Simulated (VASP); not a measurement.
Write the native input for VASP 6.6.1 that does the following.

| Item | Value |
| --- | --- |
| Task | single point |
| Functional | PBEsol |
| Potentials or basis | VASP PAW PBE potentials, release 64 (La, Ag) |
| Cutoff | 520 eV |
| k mesh | 9 × 9 × 9 |
| Occupations | fermi-dirac, width 0.08 eV |
| Spin | no spin polarisation |
| Dipole correction | no |
| Further INCAR settings | ALGO = Normal; EDIFF = 1e-06; NBANDS = 18 |

The structure of LaAg lies in POSCAR:

```
LaAg
1.0
    3.7976000000      0.0000000000      0.0000000000
    0.0000000000      3.7976000000      0.0000000000
    0.0000000000      0.0000000000      3.7600000000
La Ag
1 1
Direct
    0.5000000000      0.5000000000      0.5000000000
    0.0000000000      0.0000000000      0.0000000000
```

This cell differs from its parent crystal: equal xx and yy strain of +1 %.

These files were run (other wordings do the same):

INCAR

```
PREC = Accurate
ENCUT = 520
EDIFF = 1E-6
ISMEAR = -1
SIGMA = 0.08
LREAL = False
LASPH = True
NELM = 100
ALGO = Normal
ISIF = 2
LWAVE = False
LCHARG = False
GGA = PS
NBANDS = 18
```

KPOINTS

```
Automatic mesh
0
Gamma
  9 9 9
```

Potentials or basis: VASP PAW PBE potentials, release 64 (La, Ag).

Command:

```sh
$ cat potpaw_PBE.64/La/POTCAR potpaw_PBE.64/Ag/POTCAR > POTCAR
$ mpirun -np 1 vasp_std > vasp.out
```

Results of the run:

```
Pressure               : -1.5 GPa
Band gap on the k mesh : zero (bands 11 and 12 overlap by 2.06 eV)
```

Caveat: the cell differs from its parent crystal (equal xx and yy strain of +1 %); the PAW data sets were made with another functional, which shifts forces and pressure a little; spin-orbit coupling is left out, which moves the levels of the heavy elements.

Wall time 62 s on 1 thread of Intel(R) Xeon(R) Platinum 8259CL CPU @ 2.50GHz (Skylake/Cascade Lake), with other jobs on the host, peak memory 0.23 GiB.
